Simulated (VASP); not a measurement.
# Settings for LuAs: energy along a vibration (SMASS = -2)

LuAs, atoms displaced along the mode, 2 atoms in the cell. PBEsol, energy along a line of displacements; PAW potentials Lu, As (PBE set). VASP 6.6.1.

Wanted: harmonic frequency within 1 %.

Mode: optical mode at Gamma along [111].

POSCAR:
```
LuAs
1.0
    0.0000000000      2.8381907470      2.8381907470
    2.8381907470      0.0000000000      2.8381907470
    2.8381907470      2.8381907470      0.0000000000
Lu As
1 1
Direct
    0.4975603995      0.4975603995      0.4975603995
    0.0056972771      0.0056972771      0.0056972771

    0.0034620258   0.0034620258   0.0034620258
   -0.0080849796  -0.0080849796  -0.0080849796
```

The series start from k mesh: 5 × 5 × 5; Cutoff (eV): 340; Step along the mode (Å): 0.02; Electronic threshold (eV): 1e-7; Precision and projection: Accurate, reciprocal space. Each series keeps the choices made before it, and each single choice may use up half of a tolerance.

## k mesh

| k mesh | Harmonic frequency (THz) | Time (s) |
|---|---|---|
| 2 × 2 × 2 | 7.225 | 24 |
| 3 × 3 × 3 | 4.13 | 30 |
| 4 × 4 × 4 | 4.839 | 36 |
| 5 × 5 × 5 | 4.317 | 50 |
| 6 × 6 × 6 | 4.576 | 64 |
| 7 × 7 × 7 (reference) | 4.921 | 100 |

## Cutoff (eV)

| Cutoff (eV) | Harmonic frequency (THz) | Time (s) |
|---|---|---|
| 180 | 5.032 | 74 |
| 220 | 4.971 | 86 |
| 260 | 4.931 | 94 |
| 300 | 4.925 | 72 |
| 340 | 4.921 | 100 |
| 390 (reference) | 4.922 | 144 |

## Electronic threshold (eV)

| Electronic threshold (eV) | Harmonic frequency (THz) | Time (s) |
|---|---|---|
| 0.001 | 4.919 | 45 |
| 0.0001 | 4.93 | 68 |
| 1e-5 | 4.931 | 72 |
| 1e-6 | 4.931 | 78 |
| 1e-7 | 4.931 | 94 |
| 1e-8 (reference) | 4.931 | 85 |

## Precision and projection

| Precision and projection | Harmonic frequency (THz) | Time (s) |
|---|---|---|
| Accurate, reciprocal space | 4.919 | 45 |
| Normal, reciprocal space | 4.937 | 31 |
| Normal, Auto | 5.091 | 41 |

## Question

The rows run from the loosest to the tightest (no order: precision and projection). For each series: choose the loosest value from which every tighter one stays within half of the tolerance; where there is no order, keep the first row unless others stay within half of the tolerance and take at least 30 % less time, and then take the fastest.

## Answer

- k mesh: 7 × 7 × 7, the tightest run, since the next looser one is off by more than half of the tolerance (convergence isn't shown beyond it)
- Cutoff (eV): 260
- Electronic threshold (eV): 0.001
- Precision and projection: Normal, reciprocal space

## All choices together

| Input | Harmonic frequency (THz) | Time (s) |
|---|---|---|
| defaults on a coarse mesh (naive) | 4.163 | 8.6 |
| chosen settings | 4.937 | 31 |
| reference settings throughout | 4.915 | 135 |

The chosen settings stay within the tolerance of the reference run, but the reference itself isn't shown to be converged in: k mesh.

## The input

INCAR:
```
SYSTEM = LuAs
  ALGO = Normal
  EDIFF = 0.001
  ENCUT = 260
  GGA = PS
  IBRION = 0
  ISMEAR = 0
  ISYM = 0
  KPAR = 2
  LASPH = .True.
  LCHARG = .False.
  LREAL = .False.
  LWAVE = .False.
  NELMIN = 4
  NSW = 9
  POTIM = 1
  PREC = Normal
  SIGMA = 0.03
  SMASS = -2
```

KPOINTS:
```
Automatic mesh
0
Gamma
  7 7 7
  0 0 0
```

Commands:
```
cat potpaw_PBE.64/Lu/POTCAR potpaw_PBE.64/As/POTCAR > POTCAR
mpirun -np 2 vasp_std > vasp.out
```

Limits: NELMIN = 4 forces that many electronic steps, so a loose EDIFF looks better here than it is.

The chosen input took VASP 6.6.1 31 s on 2 cores (Intel Xeon Platinum 8488C (Sapphire Rapids)), a shared host.
